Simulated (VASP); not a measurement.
# SrHfO3: excitons from the Bethe-Salpeter equation, part 2 of 5

Aim: the optical spectrum of SrHfO3 with the electron-hole interaction. The cell has space group Pm-3m. The start is a cell from a database of measured crystal structures.

VASP 6.6.1, plane waves and PAW; the level of theory is named at each step.

So far. Step 2 (Relaxation): The forces stay under 1e-4 eV/Å.

## 3. Ground state

This step: LDA; plane waves and PAW (Hf_sv_GW, Sr_sv_GW, O_GW) (VASP 6.6.1).

The orbitals come from a self-consistent LDA run with a tight EDIFF and a narrow smearing. KPOINTS_OPT adds the bands along a path, which shows whether the mesh holds the band edges.

INCAR

```
SYSTEM = SrHfO3
PREC = Accurate
ENCUT = 440
EDIFF = 1E-08
NELM = 100
ISMEAR = 0
SIGMA = 0.01
LREAL = .FALSE.
ALGO = Normal
GGA = CA
NBANDS = 26
LASPH = .TRUE.
LORBIT = 11
LWAVE = .TRUE.
LCHARG = .FALSE.
KPAR = 8
```

POSCAR

```
SrHfO3
1.0
    4.1138000000      0.0000000000      0.0000000000
    0.0000000000      4.1138000000      0.0000000000
    0.0000000000      0.0000000000      4.1138000000
Hf Sr O
1 1 3
Direct
    0.0000000000      0.0000000000      0.0000000000
    0.5000000000      0.5000000000      0.5000000000
    0.5000000000      0.0000000000      0.0000000000
    0.0000000000      0.5000000000      0.0000000000
    0.0000000000      0.0000000000      0.5000000000
```

KPOINTS

```
Automatic mesh
0
Gamma
6 6 6
0 0 0
```

KPOINTS_OPT

```
Line mode
12
Line-mode
Reciprocal
  0.00000000   0.00000000   0.00000000 GAMMA
  0.00000000   0.50000000   0.00000000 X

  0.00000000   0.50000000   0.00000000 X
  0.50000000   0.50000000   0.00000000 M

  0.50000000   0.50000000   0.00000000 M
  0.00000000   0.00000000   0.00000000 GAMMA

  0.00000000   0.00000000   0.00000000 GAMMA
  0.50000000   0.50000000   0.50000000 R

  0.50000000   0.50000000   0.50000000 R
  0.00000000   0.50000000   0.00000000 X

  0.50000000   0.50000000   0.00000000 M
  0.50000000   0.50000000   0.50000000 R
```

The projector-augmented-wave data sets are Hf_sv_GW, Sr_sv_GW and O_GW (LDA family, release 64).

Run with:

```console
> mpirun -np 8 vasp_std
```

What it wrote:

```text
[banner, memory and clock lines left out]
running    8 mpi-ranks, on    1 nodes
 distrk:  each k-point on    1 cores,    8 groups
 distr:  one band on    1 cores,    1 groups

 POSCAR found type information on POSCAR HfSrO
 POSCAR found :  3 types and       5 ions
 [... a notice as in an earlier step ...]

 LDA part: xc-table for (Slater(with rela. corr.)+CA(PZ))
 , standard interpolation
 POSCAR, INCAR and KPOINTS ok, starting setup
 FFT: planning ... GRIDC
 FFT: planning ... GRID_SOFT
 FFT: planning ... GRID
 WAVECAR not read
 entering main loop
       N       E                     dE             d eps       ncg     rms          rms(c)
DAV:   1     0.364578072024E+03    0.36458E+03   -0.20415E+04  1040   0.135E+03
DAV:   2    -0.407806324463E+02   -0.40536E+03   -0.39346E+03  1556   0.508E+02
DAV:   3    -0.635333795014E+02   -0.22753E+02   -0.22676E+02  1384   0.116E+02
DAV:   4    -0.642342574100E+02   -0.70088E+00   -0.70038E+00  1726   0.202E+01
DAV:   5    -0.642412545377E+02   -0.69971E-02   -0.69965E-02  1478   0.116E+00    0.788E+01
DAV:   6    -0.552061342175E+02    0.90351E+01   -0.45327E+01  1498   0.538E+01    0.720E+01
DAV:   7    -0.547599141238E+02    0.44622E+00   -0.20292E+00  1466   0.127E+01    0.618E+01
DAV:   8    -0.549550399551E+02   -0.19513E+00   -0.18759E+00  1276   0.158E+01    0.633E+01
DAV:   9    -0.545866081436E+02    0.36843E+00   -0.88048E-01  1208   0.106E+01    0.681E+00
DAV:  10    -0.545866931919E+02   -0.85048E-04   -0.19951E-02  1414   0.113E+00    0.791E+00
DAV:  11    -0.545867238704E+02   -0.30678E-04   -0.77415E-04  1722   0.178E-01    0.770E+00
DAV:  12    -0.545864978357E+02    0.22603E-03   -0.39579E-04  1500   0.205E-01    0.654E+00
DAV:  13    -0.545868054812E+02   -0.30765E-03   -0.47257E-03  1468   0.471E-01    0.445E+00
DAV:  14    -0.545863809211E+02    0.42456E-03   -0.85074E-04  1290   0.214E-01    0.144E+00
DAV:  15    -0.545863388764E+02    0.42045E-04   -0.98282E-05  1330   0.713E-02    0.566E-01
DAV:  16    -0.545863320047E+02    0.68717E-05   -0.26437E-05  1338   0.337E-02    0.403E-02
DAV:  17    -0.545863320812E+02   -0.76430E-07   -0.23744E-06  1552   0.110E-02    0.422E-02
DAV:  18    -0.545863320778E+02    0.34152E-08   -0.35659E-07  1686   0.417E-03    0.413E-02
DAV:  19    -0.545863320676E+02    0.10148E-07   -0.91866E-08  1512   0.198E-03    0.519E-03
DAV:  20    -0.545863320672E+02    0.42110E-09   -0.65805E-09   752   0.737E-04
   1 F= -.54586332E+02 E0= -.54586332E+02  d E =-.253751E-37
 Start KPOINTS_OPT (optional k-point list driver)
k-point batch [1-20\72]
       N       E                     dE             ncg
DAV:   1    -0.401944193898E+03   -0.12030E+05     1040
DAV:   2    -0.771142833657E+04   -0.73095E+04     1608
DAV:   3    -0.816450117537E+04   -0.45307E+03     1424
DAV:   4    -0.817964293657E+04   -0.15142E+02     1760
DAV:   5    -0.817985148963E+04   -0.20855E+00     1438
DAV:   6    -0.817985562470E+04   -0.41351E-02     1616
DAV:   7    -0.817985566723E+04   -0.42528E-04     1502
DAV:   8    -0.817985566921E+04   -0.19880E-05     1600
DAV:   9    -0.817985566923E+04   -0.18284E-07     1046
DAV:  10    -0.817985566923E+04   -0.17790E-08     1048
[...]
k-point batch [61-72\72]
       N       E                     dE             ncg
DAV:   1     0.827499564012E+04   -0.16067E+05      624
DAV:   2     0.370527499853E+04   -0.45697E+04      998
DAV:   3     0.345003700148E+04   -0.25524E+03      936
DAV:   4     0.344390694612E+04   -0.61301E+01      984
DAV:   5     0.344380510186E+04   -0.10184E+00      952
DAV:   6     0.344380183658E+04   -0.32653E-02      904
DAV:   7     0.344380181684E+04   -0.19737E-04     1024
DAV:   8     0.344380181648E+04   -0.35801E-06      920
DAV:   9     0.344380181648E+04   -0.47116E-08      696
 writing wavefunctions
```

Elapsed: 31 s, on 8 MPI ranks of AMD EPYC 7R43, shared host; peak memory 1.3 GiB; 3.7 min of CPU time.

OUTCAR, selected parts (step 3):

```text
The static configuration has the point symmetry O_h .

 Found     20 irreducible k-points:

   k-points           NKPTS =     20   k-points in BZ     NKDIM =     20   number of bands    NBANDS=     26

   dimension x,y,z NGX =    28 NGY =   28 NGZ =   28
   dimension x,y,z NGXF=    56 NGYF=   56 NGZF=   56

   ENCUT  =  440.0 eV  32.34 Ry    5.69 a.u.   7.04  7.04  7.04*2*pi/ulx,y,z

   NELECT =      40.0000    total number of electrons

 E-fermi :   4.1452

 k-point     1 :       0.0000    0.0000    0.0000
  band No.  band energies     occupation
    ...
     16       3.0618      2.00000
     17       3.0618      2.00000
     18       3.8253      2.00000
     19       3.8253      2.00000
     20       3.8253      2.00000
     21       7.6775      0.00000
     22       7.6775      0.00000
     23       7.6775      0.00000
     24       8.5419      0.00000
     25       8.9543      0.00000
    ...

 k-point     2 :       0.1667    0.0000    0.0000
  band No.  band energies     occupation
    ...
     16       2.7864      2.00000
     17       2.8674      2.00000
     18       3.0097      2.00000
     19       3.7422      2.00000
     20       3.7422      2.00000
     21       7.7944      0.00000
     22       8.3385      0.00000
     23       8.3385      0.00000
     24       9.1119      0.00000
     25       9.3517      0.00000
    ...

  Total       -3.4503267     -3.4503267     -3.4503267      0.0000000      0.0000000      0.0000000
  in kB      -79.4037979    -79.4037979    -79.4037979      0.0000000      0.0000000      0.0000000
  external PRESSURE =     -79.4037979 kB  Pullay stress =       0.0000000 kB

  energy-cutoff  :      440.00
  volume of cell :       69.62
      direct lattice vectors                 reciprocal lattice vectors
     4.113800000  0.000000000  0.000000000     0.243084253  0.000000000  0.000000000
     0.000000000  4.113800000  0.000000000     0.000000000  0.243084253  0.000000000
     0.000000000  0.000000000  4.113800000     0.000000000  0.000000000  0.243084253

  FREE ENERGIE OF THE ION-ELECTRON SYSTEM (eV)
  ---------------------------------------------------
  free  energy   TOTEN  =       -54.5863320672 eV

  energy  without entropy=      -54.5863320672  energy(sigma->0) =      -54.58633207

 total charge
# of ion       s       p       d       f       tot
--------------------------------------------------
    1        3.937   6.053   1.303   0.166  11.460
    2        2.232   5.903   0.244   0.024   8.403
    3        1.530   3.445   0.000   0.000   4.975
    4        1.530   3.445   0.000   0.000   4.975
    5        1.530   3.445   0.000   0.000   4.975
--------------------------------------------------
tot         10.757  22.292   1.547   0.190  34.787

[... 3 parts as in an earlier step ...]

[... 7 further parts left out ...]
```

This step gave:

- free energy (TOTEN): -54.5863 eV
- Fermi energy: 4.145 eV
- pressure: -7.940 GPa
- least gap on mesh and path: 3.620 eV
- least direct gap on mesh and path: 3.852 eV

The highest empty bands on the path are converged less tightly, to about 0.1 eV. Electronic bands along the path, in eV, zero at the valence-band top; v1 is the highest filled band, c1 the lowest empty one:

| point | v4 | v3 | v2 | v1 | c1 | c2 | c3 | c4 |
| --- | --- | --- | --- | --- | --- | --- | --- | --- |
| Γ | -1.00 | -0.23 | -0.23 | -0.23 | 3.62 | 3.62 | 3.62 | 4.48 |
| 0.55 of the way | -1.59 | -1.41 | -0.38 | -0.38 | 3.91 | 5.13 | 5.13 | 5.63 |
| X | -2.04 | -1.68 | -0.43 | -0.43 | 4.18 | 6.39 | 6.50 | 6.50 |
| 0.45 of the way | -1.72 | -1.29 | -0.70 | -0.64 | 5.18 | 6.34 | 6.44 | 7.14 |
| M | -1.43 | -1.43 | -0.89 | -0.07 | 6.43 | 6.43 | 6.70 | 6.93 |
| 0.55 of the way | -1.49 | -1.19 | -0.70 | -0.57 | 4.89 | 4.93 | 5.12 | 6.13 |
| Γ | -1.00 | -0.23 | -0.23 | -0.23 | 3.62 | 3.62 | 3.62 | 4.48 |
| 0.55 of the way | -2.76 | -0.76 | -0.76 | -0.45 | 5.74 | 5.74 | 5.99 | 6.82 |
| R | -3.53 | 0.00 | 0.00 | 0.00 | 6.15 | 6.15 | 6.15 | 8.13 |
| 0.55 of the way | -2.21 | -0.88 | -0.80 | -0.53 | 5.70 | 6.28 | 6.69 | 7.42 |
| X | -2.04 | -1.68 | -0.43 | -0.43 | 4.18 | 6.39 | 6.50 | 6.50 |
| jump to M | -1.43 | -1.43 | -0.89 | -0.07 | 6.43 | 6.43 | 6.70 | 6.93 |
| 0.55 of the way | -2.82 | -0.48 | -0.48 | -0.03 | 6.39 | 6.47 | 6.47 | 7.59 |
| R | -3.53 | 0.00 | 0.00 | 0.00 | 6.15 | 6.15 | 6.15 | 8.14 |

Of the projections kept (Hf, Sr, O), the largest for each band there; the rest of the weight can lie on other orbitals:

| point | v4 | v3 | v2 | v1 | c1 | c2 | c3 | c4 |
| --- | --- | --- | --- | --- | --- | --- | --- | --- |
| Γ | O 0.97 | O 0.92 | O 0.92 | O 0.92 | Hf 0.83 | Hf 0.83 | Hf 0.83 | Sr 0.70 |
| X | O 0.87 | O 0.88 | O 0.91 | O 0.91 | Hf 0.98 | Sr 0.79 | Hf 0.73 | Hf 0.73 |
| M | O 0.93 | O 0.93 | O 0.89 | O 0.98 | Hf 0.61 | Hf 0.61 | Sr 0.70 | Sr 0.72 |
| Γ | O 0.97 | O 0.92 | O 0.92 | O 0.92 | Hf 0.83 | Hf 0.83 | Hf 0.83 | Sr 0.70 |
| R | O 0.73 | O 0.99 | O 0.99 | O 0.99 | Sr 0.88 | Sr 0.88 | Sr 0.88 | Hf 0.75 |
| X | O 0.87 | O 0.88 | O 0.91 | O 0.91 | Hf 0.98 | Sr 0.79 | Hf 0.73 | Hf 0.73 |

The cell has a gap of 3.62 eV on mesh and path and a pressure of -7.9 GPa, which holds the misfit of the given cell and coordinates with this functional, and any error of cutoff, mesh and data sets. Spin-orbit coupling is left out, which can shift or reorder these edges.

## 4. Empty bands

ALGO = Exact makes the empty bands from the converged ground state in one step. LOPTICS writes the k-derivatives of the orbitals (WAVEDER), which give the long-wavelength limit of the screening.

INCAR

```
SYSTEM = SrHfO3
PREC = Accurate
ENCUT = 440
ISMEAR = 0
SIGMA = 0.01
LREAL = .FALSE.
GGA = CA
NBANDS = 160
LASPH = .TRUE.
ALGO = Exact
NELM = 1
LWAVE = .TRUE.
LCHARG = .FALSE.
LOPTICS = .TRUE.
NEDOS = 1000
CSHIFT = 0.1
```

POSCAR is that of step 3.

KPOINTS is that of step 3.

Run with:

```console
> mpirun -np 8 vasp_std
```

What it wrote:

```text
[banner, memory and clock lines left out]
running    8 mpi-ranks, on    1 nodes
 distrk:  each k-point on    8 cores,    1 groups
 distr:  one band on    1 cores,    8 groups

 POSCAR found type information on POSCAR HfSrO
 POSCAR found :  3 types and       5 ions
 [... a notice as in an earlier step ...]

 LDA part: xc-table for (Slater(with rela. corr.)+CA(PZ))
 , standard interpolation
 found WAVECAR, reading the header
  number of bands has changed, file:    26 present:   160
  trying to continue reading WAVECAR, but it might fail
 POSCAR, INCAR and KPOINTS ok, starting setup
 FFT: planning ... GRIDC
 FFT: planning ... GRID_SOFT
 FFT: planning ... GRID
 reading WAVECAR
 random initialization beyond band           26
 the WAVECAR file was read successfully
 initial charge from wavefunction
 entering main loop
       N       E                     dE             d eps       ncg     rms          rms(c)
DIA:   1    -0.545863320675E+02   -0.54586E+02    0.00000E+00     0   0.000E+00
   1 F= -.54586332E+02 E0= -.54586332E+02  d E =-.143864E-96
 writing wavefunctions
 optical routines
 imaginary and real dielectric function
 recalculating local potential from charge density
 direction            1
 direction            2
 direction            3
```

It took 50 s on 8 MPI ranks; peak memory 1.9 GiB.

From OUTCAR (step 4):

```text
The static configuration has the point symmetry O_h .

 Found     20 irreducible k-points:

   k-points           NKPTS =     20   k-points in BZ     NKDIM =     20   number of bands    NBANDS=    160

   NELECT =      40.0000    total number of electrons

 E-fermi :   4.2036

 k-point     1 :       0.0000    0.0000    0.0000
  band No.  band energies     occupation
    ...
     16       3.0619      2.00000
     17       3.0619      2.00000
     18       3.8253      2.00000
     19       3.8253      2.00000
     20       3.8253      2.00000
     21       7.6775      0.00000
     22       7.6775      0.00000
     23       7.6775      0.00000
     24       8.5419      0.00000
     25       8.9543      0.00000
    ...

 k-point     3 :       0.3333    0.0000    0.0000
  band No.  band energies     occupation
    ...
     16       2.2936      2.00000
     17       2.2936      2.00000
     18       2.5270      2.00000
     19       3.6533      2.00000
     20       3.6533      2.00000
     21       8.0708      0.00000
     22       9.6977      0.00000
     23       9.6977      0.00000
     24       9.9919      0.00000
     25      10.1839      0.00000
    ...

  Total       -3.4507813     -3.4507813     -3.4507813     -0.0000000      0.0000000     -0.0000000
  in kB      -79.4142603    -79.4142603    -79.4142603     -0.0000000      0.0000000     -0.0000000
  external PRESSURE =     -79.4142603 kB  Pullay stress =       0.0000000 kB

  FREE ENERGIE OF THE ION-ELECTRON SYSTEM (eV)
  ---------------------------------------------------
  free  energy   TOTEN  =       -54.5863320675 eV

  energy  without entropy=      -54.5863320675  energy(sigma->0) =      -54.58633207

 plasma frequency squared (from intraband transitions) (eV^2)
  --------------------------------------------------------------------------------------
       0.000      -0.000       0.000
      -0.000       0.000       0.000
       0.000      -0.000       0.000

[... 12 parts as in an earlier step ...]

[... 1 further part left out ...]
```

The gap is read on the k-mesh alone, so it is an upper bound where the band edges lie off the mesh.

This step gave:

* gap on the k-mesh: 3.620 eV
* least direct gap on the k-mesh: 3.852 eV

WAVECAR now holds 160 bands for 40 electrons. Its independent-particle dielectric tensor has xx, yy, zz = 4.6, 4.6, 4.6 on this mesh, which isn't tested for convergence in mesh or bands and lacks local fields.

(Part 2 of 5 ends here.)

[Lines on the potential files, build, host, timing and source positions are cut from VASP's logs without a mark.]

[Logs are printed without paths, hosts, clocks, repeated set-up lines and the standing remarks that a program may print on its own settings, such as how far it seeks lower states.]

[Hosts, paths, dates, database ids (printed as entryN), source tags and the programs' standing remarks are cut or masked in the printed files.]

[Pressures printed for these runs are not shown converged in the cutoff: they can be off by several GPa and have the wrong sign.]

[In band tables of VASP the shares of atoms and orbitals are scaled to a sum of 1 inside the atoms' spheres.]
